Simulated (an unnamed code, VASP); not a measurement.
# AlP in two plane-wave programs

Aim: how closely do two programs agree when they are given the same cell, functional and k mesh? The cell is taken from a series of runs on this material, whose earlier steps may have relaxed, scaled, displaced or heated it; both programs get it as it stands.

Method: plane waves, with VASP 6.6.1 beside it; PBE, in the unnamed code.

### Step 1. The starting structure

Symmetry: I-4m2, No. 119, tetragonal system. Conventional cell: a = 3.948 Å, b = 3.948 Å, c = 5.287 Å, α = 90.00°, β = 90.00°, γ = 90.00°. Nearest to Al lie 4 P at 2.38 Å. Nearest to P lie 4 Al at 2.38 Å. Farther neighbours are not listed.

Coordinates:

```xyz
2
Lattice="0.0000 2.7916 2.6434 2.7916 0.0000 2.6434 2.7916 2.7916 0.0000" Properties=species:S:1:pos:R:3 pbc="T T T"
Al    0.0000    0.0000    0.0000
P     4.1874    4.1874    3.9652
```

### Step 2. VASP: zone-centre phonons, PBE, pair 1

Second derivatives magnify differences that forces hide, and they need a tight electronic threshold.

Lines of VASP's logs that name or quote its potential files are left out.

Contents of INCAR:

```
SYSTEM = AlP
PREC = Accurate
ENCUT = 500
EDIFF = 1E-08
NELM = 120
ISMEAR = 0
SIGMA = 0.01
LREAL = .FALSE.
ALGO = Normal
GGA = PE
NBANDS = 10
LORBIT = 11
LWAVE = .FALSE.
LCHARG = .FALSE.
ISIF = 2
IBRION = 8
LEPSILON = .TRUE.
LASPH = .TRUE.
GGA_COMPAT = .FALSE.
EFERMI = MIDGAP
KPAR = 2
```

Contents of POSCAR:

```
AlP
1.0
    0.0000000000      2.7916283425      2.6434353958
    2.7916283425      0.0000000000      2.6434353958
    2.7916283425      2.7916283425      0.0000000000
Al P
1 1
Direct
    0.0000000000      0.0000000000      0.0000000000
    0.7500000000      0.7500000000      0.7500000000
```

Contents of KPOINTS:

```
Automatic mesh
0
Gamma
12 12 12
0 0 0
```

PAW data sets: Al and P (PBE family, release 64).

Launch:

```bash
> mpirun -np 2 vasp_std
```

Numbers of over 12 decimals in the logs are rounded to 6 here.

Log:

```text
[banner, memory and clock lines left out]
running    2 mpi-ranks, on    1 nodes
 distrk:  each k-point on    1 cores,    2 groups
 distr:  one band on    1 cores,    1 groups

 POSCAR found type information on POSCAR AlP
 POSCAR found :  2 types and       2 ions
 LDA part: xc-table for (Slater+PW92), standard interpolation
 POSCAR, INCAR and KPOINTS ok, starting setup
 FFT: planning ... GRIDC
 FFT: planning ... GRID_SOFT
 FFT: planning ... GRID
 WAVECAR not read
 entering main loop
       N       E                     dE             d eps       ncg     rms          rms(c)
DAV:   1     0.115704222149E+02    0.11570E+02   -0.30180E+03  3276   0.584E+02
DAV:   2    -0.988091559584E+01   -0.21451E+02   -0.20418E+02  4234   0.911E+01
DAV:   3    -0.107013849458E+02   -0.82047E+00   -0.81932E+00  4170   0.180E+01
DAV:   4    -0.107074368699E+02   -0.60519E-02   -0.60512E-02  4012   0.183E+00
DAV:   5    -0.107075299488E+02   -0.93079E-04   -0.93078E-04  4084   0.211E-01    0.446E+00
DAV:   6    -0.104019475358E+02    0.30558E+00   -0.65329E-01  3572   0.321E+00    0.283E+00
DAV:   7    -0.103604216687E+02    0.41526E-01   -0.22039E-01  3914   0.204E+00    0.143E+00
DAV:   8    -0.103607804374E+02   -0.35877E-03   -0.15495E-02  3630   0.653E-01    0.233E-01
DAV:   9    -0.103607086553E+02    0.71782E-04   -0.71814E-04  3638   0.159E-01    0.966E-02
DAV:  10    -0.103608718552E+02   -0.16320E-03   -0.25893E-04  3608   0.922E-02    0.141E-02
DAV:  11    -0.103608736201E+02   -0.17649E-05   -0.29439E-05  4290   0.248E-02    0.942E-03
DAV:  12    -0.103608742351E+02   -0.61493E-06   -0.13692E-06  3670   0.768E-03    0.450E-03
DAV:  13    -0.103608745958E+02   -0.36073E-06   -0.62191E-07  3732   0.394E-03    0.197E-03
DAV:  14    -0.103608745498E+02    0.46052E-07   -0.21242E-08  3732   0.832E-04    0.123E-03
DAV:  15    -0.103608745280E+02    0.21719E-07   -0.40958E-09  1920   0.337E-04    0.335E-04
DAV:  16    -0.103608745233E+02    0.47568E-08   -0.72472E-10  1722   0.157E-04
   1 F= -.10360875E+02 E0= -.10360875E+02  d E =0.000000E+00
 Linear response reoptimize wavefunctions to high precision
DAV:   1    -0.103608745232E+02    0.50647E-10   -0.10219E-10  2126   0.641E-05
 Linear response G [H, r] |phi>, progress :
  Direction:   1
       N       E                     dE             d eps       ncg     rms
RMM:   1    -0.399431365303E+02   -0.39943E+02    0.36283E+00  8444   0.435E+01
RMM:   2    -0.305078246386E+02    0.94353E+01   -0.40592E+00  5389   0.120E+01
RMM:   3    -0.304866202053E+02    0.21204E-01   -0.12039E-01  5449   0.210E+00
RMM:   4    -0.304856726752E+02    0.94753E-03   -0.28543E-03  5694   0.345E-01
RMM:   5    -0.304856592941E+02    0.13381E-04   -0.18993E-04  5676   0.646E-02
RMM:   6    -0.304856531050E+02    0.61891E-05   -0.19343E-05  5863   0.143E-02
RMM:   7    -0.304856520724E+02    0.10326E-05   -0.24548E-06  5817   0.325E-03
RMM:   8    -0.304856519232E+02    0.14919E-06   -0.26297E-07  6178   0.842E-04
RMM:   9    -0.304856518545E+02    0.68696E-07    0.15978E-06  5521   0.230E-04
RMM:  10    -0.304856517324E+02    0.12205E-06    0.13084E-07  4143   0.823E-05
RMM:  11    -0.304856517223E+02    0.10134E-07    0.21842E-06  3148   0.499E-05
RMM:  12    -0.304856517962E+02   -0.73902E-07    0.11624E-06  2663   0.462E-05
RMM:  13    -0.304856517535E+02    0.42726E-07    0.11140E-06  2229   0.458E-05
RMM:  14    -0.304856517684E+02   -0.14899E-07   -0.85192E-07  2001   0.456E-05
 Linear response G [H, r] |phi>, progress :
  Direction:   2
       N       E                     dE             d eps       ncg     rms
RMM:   1    -0.340869381383E+02   -0.34087E+02    0.36232E+01  8321   0.420E+01
RMM:   2    -0.270310833327E+02    0.70559E+01   -0.34331E+00  5383   0.111E+01
RMM:   3    -0.270169133419E+02    0.14170E-01   -0.10528E-01  5423   0.195E+00
RMM:   4    -0.270161139057E+02    0.79944E-03   -0.25972E-03  5688   0.326E-01
RMM:   5    -0.270161063611E+02    0.75446E-05   -0.16762E-04  5714   0.621E-02
RMM:   6    -0.270161016959E+02    0.46652E-05   -0.16586E-05  5867   0.139E-02
RMM:   7    -0.270161008793E+02    0.81658E-06   -0.23758E-06  5872   0.316E-03
RMM:   8    -0.270161007153E+02    0.16408E-06   -0.10834E-06  6158   0.820E-04
RMM:   9    -0.270161007009E+02    0.14335E-07   -0.29337E-06  5510   0.225E-04
RMM:  10    -0.270161006445E+02    0.56401E-07   -0.12880E-06  4269   0.826E-05
RMM:  11    -0.270161006364E+02    0.81201E-08   -0.12315E-07  3326   0.511E-05
RMM:  12    -0.270161006369E+02   -0.45834E-09    0.40145E-07  2652   0.469E-05
RMM:  13    -0.270161006369E+02   -0.42242E-10    0.14627E-06  2134   0.464E-05
RMM:  14    -0.270161006372E+02   -0.32971E-09    0.26270E-07  1864   0.464E-05
RMM:  15    -0.270161006372E+02    0.49418E-10   -0.18732E-07  1733   0.463E-05
 Linear response G [H, r] |phi>, progress :
  Direction:   3
       N       E                     dE             d eps       ncg     rms
RMM:   1    -0.367033038494E+02   -0.36703E+02    0.26700E+01  8255   0.432E+01
[...]
RMM:   6    -0.864643209610E+00   -0.14440E-08   -0.43241E-09  5537   0.438E-04
 change of polarisation eV/A/(eV/A) component  3 :     0.727    -0.352     1.729
 dielectric tensor                  component  3 :     3.193    -1.547     8.595
 Linear response to external field, progress :
  Direction:   1
[...]
RMM:   3    -0.820004639959E+00    0.44485E-01   -0.39856E-02  9065   0.903E-01    0.757E-01
RMM:   4    -0.850139162896E+00   -0.30135E-01   -0.27077E-02  9188   0.787E-01    0.228E-01
RMM:   5    -0.875552750643E+00   -0.25414E-01   -0.13024E-03  9050   0.235E-01    0.571E-02
RMM:   6    -0.875724705973E+00   -0.17196E-03   -0.42430E-05  9558   0.347E-02    0.356E-02
RMM:   7    -0.876973286372E+00   -0.12486E-02   -0.25439E-05  9103   0.313E-02    0.506E-03
RMM:   8    -0.877003621619E+00   -0.30335E-04   -0.72762E-07  9860   0.369E-03    0.748E-04
RMM:   9    -0.877053166723E+00   -0.49545E-04   -0.14112E-07  9357   0.240E-03    0.102E-03
RMM:  10    -0.877048283894E+00    0.48828E-05    0.26411E-08 10086   0.406E-04    0.312E-04
RMM:  11    -0.877046371798E+00    0.19121E-05    0.30380E-08  9258   0.178E-04    0.463E-05
RMM:  12    -0.877047721422E+00   -0.13496E-05    0.44533E-08  6452   0.413E-05    0.440E-06
 change of polarisation eV/A/(eV/A) component  3 :     0.551     0.140     1.595
 dielectric tensor                  component  3 :     2.421     0.615     8.005
 Linear response DOF=           4
 Linear response progress:
  Degree of freedom:   1/  4
       N       E                     dE             d eps       ncg     rms          rms(c)
RMM:   1    -0.733286425045E-02   -0.73329E-02   -0.96535E-04 23830   0.585E-01
RMM:   2    -0.600052496157E-02    0.13323E-02   -0.51570E-04 14787   0.143E-01    0.660E-02
RMM:   3    -0.593220201923E-02    0.68323E-04   -0.33137E-05 15652   0.353E-02    0.397E-02
RMM:   4    -0.591160792349E-02    0.20594E-04   -0.27129E-05 14854   0.330E-02    0.687E-03
RMM:   5    -0.589597859070E-02    0.15629E-04   -0.18102E-06 15770   0.906E-03    0.107E-03
RMM:   6    -0.589173662756E-02    0.42420E-05   -0.82544E-08 16141   0.180E-03    0.579E-04
RMM:   7    -0.588941406820E-02    0.23226E-05   -0.18734E-08 15896   0.777E-04    0.128E-04
RMM:   8    -0.588924482659E-02    0.16924E-06   -0.28121E-09 16299   0.205E-04    0.441E-05
RMM:   9    -0.588924147954E-02    0.33471E-08   -0.15290E-09 16239   0.732E-05    0.100E-05
 first order change of Fermi-energy   0.12325E-04
 force on displaced ion       1 direction 1 :  -9.971   0.000   0.000
 Born effective charge ion    1 direction 1 :   2.313   0.000   0.000
 Linear response progress:
  Degree of freedom:   2/  4
       N       E                     dE             d eps       ncg     rms          rms(c)
RMM:   1    -0.686294287217E-02   -0.68629E-02   -0.11378E-03 13465   0.558E-01
RMM:   2    -0.577214853592E-02    0.10908E-02   -0.47425E-04  8684   0.139E-01    0.614E-02
RMM:   3    -0.569106800653E-02    0.81081E-04   -0.23389E-05  9120   0.335E-02    0.377E-02
RMM:   4    -0.564236158716E-02    0.48706E-04   -0.24370E-05  8671   0.344E-02    0.456E-03
RMM:   5    -0.562414634758E-02    0.18215E-04   -0.12664E-06  9265   0.742E-03    0.108E-03
RMM:   6    -0.561898925156E-02    0.51571E-05   -0.80546E-08  9372   0.178E-03    0.557E-04
RMM:   7    -0.561712687311E-02    0.18624E-05   -0.15016E-08  9243   0.726E-04    0.136E-04
RMM:   8    -0.561684868387E-02    0.27819E-06   -0.11308E-09  9419   0.233E-04    0.343E-05
RMM:   9    -0.561690790311E-02   -0.59219E-07    0.22832E-10  9615   0.603E-05    0.989E-06
RMM:  10    -0.561689751618E-02    0.10387E-07    0.12928E-09  9743   0.177E-05    0.362E-06
RMM:  11    -0.561689717161E-02    0.34457E-09   -0.66654E-10  9783   0.491E-06    0.740E-07
 first order change of Fermi-energy   0.14039E-03
 force on displaced ion       1 direction 3 :   0.000   0.000  -9.613
 Born effective charge ion    1 direction 3 :   0.000   0.000   2.113
 Linear response progress:
  Degree of freedom:   3/  4
       N       E                     dE             d eps       ncg     rms          rms(c)
RMM:   1    -0.500687005330E-01   -0.50069E-01    0.44566E-02 22504   0.147E+00
RMM:   2    -0.488890359888E-01    0.11797E-02   -0.10800E-03 14768   0.219E-01    0.115E-01
RMM:   3    -0.492174046548E-01   -0.32837E-03   -0.14552E-04 15324   0.601E-02    0.616E-02
RMM:   4    -0.497604699267E-01   -0.54307E-03   -0.10087E-04 15283   0.471E-02    0.149E-02
RMM:   5    -0.497798568099E-01   -0.19387E-04   -0.55007E-06 15897   0.148E-02    0.649E-03
RMM:   6    -0.497795929848E-01    0.26383E-06   -0.67200E-08 16441   0.187E-03    0.553E-03
RMM:   7    -0.497807875448E-01   -0.11946E-05   -0.93768E-08 15743   0.160E-03    0.400E-04
RMM:   8    -0.497802229770E-01    0.56457E-06   -0.50605E-09 16607   0.203E-04    0.176E-04
RMM:   9    -0.497799393174E-01    0.28366E-06   -0.32985E-09 15924   0.120E-04    0.612E-05
RMM:  10    -0.497800749874E-01   -0.13567E-06   -0.26996E-09 17168   0.183E-05    0.904E-06
RMM:  11    -0.497800940015E-01   -0.19014E-07   -0.36564E-09 16386   0.875E-06    0.175E-06
RMM:  12    -0.497800930829E-01    0.91858E-09   -0.25625E-09 16336   0.250E-06    0.186E-06
 first order change of Fermi-energy   0.35598E-04
 force on displaced ion       2 direction 1 :  -9.968  -0.000   0.000
 Born effective charge ion    2 direction 1 :  -2.314   0.000   0.000
 Linear response progress:
  Degree of freedom:   4/  4
       N       E                     dE             d eps       ncg     rms          rms(c)
RMM:   1    -0.494101414807E-01   -0.49410E-01    0.41978E-02 13085   0.145E+00
RMM:   2    -0.484580494966E-01    0.95209E-03   -0.99504E-04  8664   0.210E-01    0.107E-01
RMM:   3    -0.487665338074E-01   -0.30848E-03   -0.11362E-04  8969   0.546E-02    0.584E-02
RMM:   4    -0.492758548509E-01   -0.50932E-03   -0.80690E-05  8989   0.433E-02    0.140E-02
RMM:   5    -0.492907469183E-01   -0.14892E-04   -0.46273E-06  9261   0.136E-02    0.600E-03
RMM:   6    -0.492901318541E-01    0.61506E-06   -0.50813E-08  9591   0.172E-03    0.512E-03
RMM:   7    -0.492906130990E-01   -0.48124E-06   -0.75678E-08  9117   0.155E-03    0.364E-04
RMM:   8    -0.492898164362E-01    0.79666E-06   -0.91971E-10  9684   0.188E-04    0.198E-04
RMM:   9    -0.492895891638E-01    0.22727E-06   -0.57852E-10  9351   0.108E-04    0.566E-05
RMM:  10    -0.492897041777E-01   -0.11501E-06   -0.23905E-09  9989   0.165E-05    0.138E-05
RMM:  11    -0.492897282074E-01   -0.24030E-07   -0.75512E-09  9466   0.835E-06    0.137E-06
RMM:  12    -0.492897275989E-01    0.60847E-09    0.10940E-08  9416   0.239E-06    0.916E-07
 first order change of Fermi-energy   0.63329E-03
 force on displaced ion       2 direction 3 :  -0.000  -0.000  -9.611
 Born effective charge ion    2 direction 3 :   0.000   0.000  -2.115
 Born effective charges drift removed
 Linear response finished
```

OUTCAR, selected parts (step 2):

```text
ion  position               nearest neighbor table
   1  0.000  0.000  0.000-   2 2.38   2 2.38   2 2.38   2 2.38
   2  0.750  0.750  0.750-   1 2.38   1 2.38   1 2.38   1 2.38

  LATTYP: Found a body centered tetragonal cell.
 ALAT       =     3.9479586631
 C/A-ratio  =     1.3391403616

 Subroutine GETGRP returns: Found  8 space group operations
 (whereof  8 operations were pure point group operations)

The static configuration has the point symmetry D_2d.

 Found    163 irreducible k-points:

   k-points           NKPTS =    163   k-points in BZ     NKDIM =    163   number of bands    NBANDS=     10

   dimension x,y,z NGX =    28 NGY =   28 NGZ =   30
   dimension x,y,z NGXF=    56 NGYF=   56 NGZF=   60

   ENCUT  =  500.0 eV  36.75 Ry    6.06 a.u.   7.01  7.01  7.20*2*pi/ulx,y,z

   NELECT =       8.0000    total number of electrons

 k-points in reciprocal lattice and weights: Automatic mesh
   0.00000000  0.00000000  0.00000000       0.001
   0.08333333  0.00000000  0.00000000       0.005
   0.16666667 -0.00000000  0.00000000       0.005
   0.25000000 -0.00000000  0.00000000       0.005
   0.33333333  0.00000000  0.00000000       0.005
   0.41666667  0.00000000  0.00000000       0.005
   0.50000000 -0.00000000  0.00000000       0.002
   0.08333333  0.08333333  0.00000000       0.001
   0.16666667  0.08333333  0.00000000       0.005
[...]
-0.33333333  0.16666667  0.50000000       0.002
  -0.25000000  0.25000000  0.50000000       0.001

 average (electrostatic) potential at core
       1 -75.1936       2 -82.6882

  Total       -0.0203285     -0.0203285      0.7749744      0.0000000      0.0000000      0.0000000
  in kB       -0.7905017     -0.7905017     30.1358922      0.0000000      0.0000000      0.0000000
  external PRESSURE =       9.5182963 kB  Pullay stress =       0.0000000 kB

  energy-cutoff  :      500.00
  volume of cell :       41.20
      direct lattice vectors                 reciprocal lattice vectors
     0.000000000  2.791628343  2.643435396    -0.179106936  0.179106936  0.189147804
     2.791628343  0.000000000  2.643435396     0.179106936 -0.179106936  0.189147804
     2.791628343  2.791628343  0.000000000     0.179106936  0.179106936 -0.189147804

 POSITION                                       TOTAL-FORCE (eV/Angst)
 -----------------------------------------------------------------------------------
      0.00000      0.00000      0.00000         0.000000      0.000000      0.000000
      4.18744      4.18744      3.96515        -0.000000     -0.000000      0.000000
 -----------------------------------------------------------------------------------
    total drift:                                0.000001      0.000001      0.000002

 MACROSCOPIC STATIC DIELECTRIC TENSOR (including local field effects in DFT)
 ------------------------------------------------------
           8.276651     0.000000     0.000000
          -0.000000     8.276651     0.000000
           0.000000     0.000000     8.005355
 ------------------------------------------------------

 PIEZOELECTRIC TENSOR (including local field effects)  for field in x, y, z        (C/m^2)
          XX          YY          ZZ          XY          YZ          ZX
  --------------------------------------------------------------------------------
  x     0.00000     0.00000     0.00000     0.00000     0.67263     0.00000
  y     0.00000     0.00000     0.00000     0.00000     0.00000     0.67263
  z     0.00000     0.00000     0.00000     0.70180     0.00000     0.00000

 BORN EFFECTIVE CHARGES (including local field effects) (in |e|, cummulative output)
 ---------------------------------------------------------------------------------
 ion    1
    1     2.31417     0.00000     0.00000
    2     0.00000     2.31417     0.00000
    3     0.00000     0.00000     2.11389
 ion    2
    1    -2.31417     0.00000     0.00000
    2     0.00000    -2.31417     0.00000
    3     0.00000     0.00000    -2.11389

 Eigenvectors and eigenvalues of the dynamical matrix
 ----------------------------------------------------

   1 f  =   12.998979 THz    81.674992 2PiTHz  433.599258 cm-1    53.759432 meV
             X         Y         Z           dx          dy          dz
      0.000000  0.000000  0.000000     0.731106    0.000000    0.000000
      4.187443  4.187443  3.965153    -0.682264    0.000000    0.000000

   2 f  =   12.998979 THz    81.674992 2PiTHz  433.599258 cm-1    53.759432 meV
             X         Y         Z           dx          dy          dz
      0.000000  0.000000  0.000000     0.000000   -0.731106   -0.000000
      4.187443  4.187443  3.965153     0.000000    0.682264    0.000000

   3 f  =   12.763595 THz    80.196032 2PiTHz  425.747696 cm-1    52.785963 meV
             X         Y         Z           dx          dy          dz
      0.000000  0.000000  0.000000    -0.000000   -0.000000    0.731086
      4.187443  4.187443  3.965153     0.000000   -0.000000   -0.682286

   4 f/i=    0.000475 THz     0.002982 2PiTHz    0.015831 cm-1     0.001963 meV
             X         Y         Z           dx          dy          dz
      0.000000  0.000000  0.000000     0.000000   -0.000000    0.682286
      4.187443  4.187443  3.965153     0.000000   -0.000000    0.731086

   5 f/i=    0.000870 THz     0.005467 2PiTHz    0.029024 cm-1     0.003599 meV
             X         Y         Z           dx          dy          dz
      0.000000  0.000000  0.000000    -0.676198    0.090775    0.000000
      4.187443  4.187443  3.965153    -0.724606    0.097273    0.000000

   6 f/i=    0.000870 THz     0.005467 2PiTHz    0.029024 cm-1     0.003599 meV
             X         Y         Z           dx          dy          dz
      0.000000  0.000000  0.000000     0.090775    0.676198    0.000000
      4.187443  4.187443  3.965153     0.097273    0.724606    0.000000

 MACROSCOPIC STATIC DIELECTRIC TENSOR IONIC CONTRIBUTION
 ------------------------------------------------------
           2.359197     0.000000     0.000000
           0.000000     2.359197     0.000000
           0.000000     0.000000     2.041780
 ------------------------------------------------------

 ELASTIC MODULI CONTR FROM IONIC RELAXATION (kBar)
 Direction    XX          YY          ZZ          XY          YZ          ZX
 --------------------------------------------------------------------------------
 XX           0.0000      0.0000      0.0000      0.0000      0.0000      0.0000
 YY           0.0000      0.0000      0.0000      0.0000      0.0000      0.0000
 ZZ           0.0000      0.0000      0.0000      0.0000      0.0000      0.0000
 XY           0.0000      0.0000      0.0000   -261.9301      0.0000      0.0000
 YZ           0.0000      0.0000      0.0000      0.0000   -240.7483      0.0000
 ZX           0.0000      0.0000      0.0000      0.0000      0.0000   -227.5139
 --------------------------------------------------------------------------------

 PIEZOELECTRIC TENSOR IONIC CONTR  for field in x, y, z        (C/m^2)
          XX          YY          ZZ          XY          YZ          ZX
  --------------------------------------------------------------------------------
  x     0.00000     0.00000     0.00000     0.00000    -0.70915     0.00000
  y     0.00000     0.00000     0.00000     0.00000     0.00000    -0.68938
  z     0.00000     0.00000     0.00000    -0.68813     0.00000     0.00000
```

(Continued in part 2 of 2.)

[Lines on the potential files, build, host, timing and source positions are cut from VASP's logs without a mark.]

[Logs are printed without paths, hosts, clocks, repeated set-up lines and the standing remarks that a program may print on its own settings, such as how far it seeks lower states.]

[Hosts, paths, dates, database ids (printed as entryN), source tags and the programs' standing remarks are cut or masked in the printed files.]

[VASP runs that did not converge can be left out without a line of their own.]
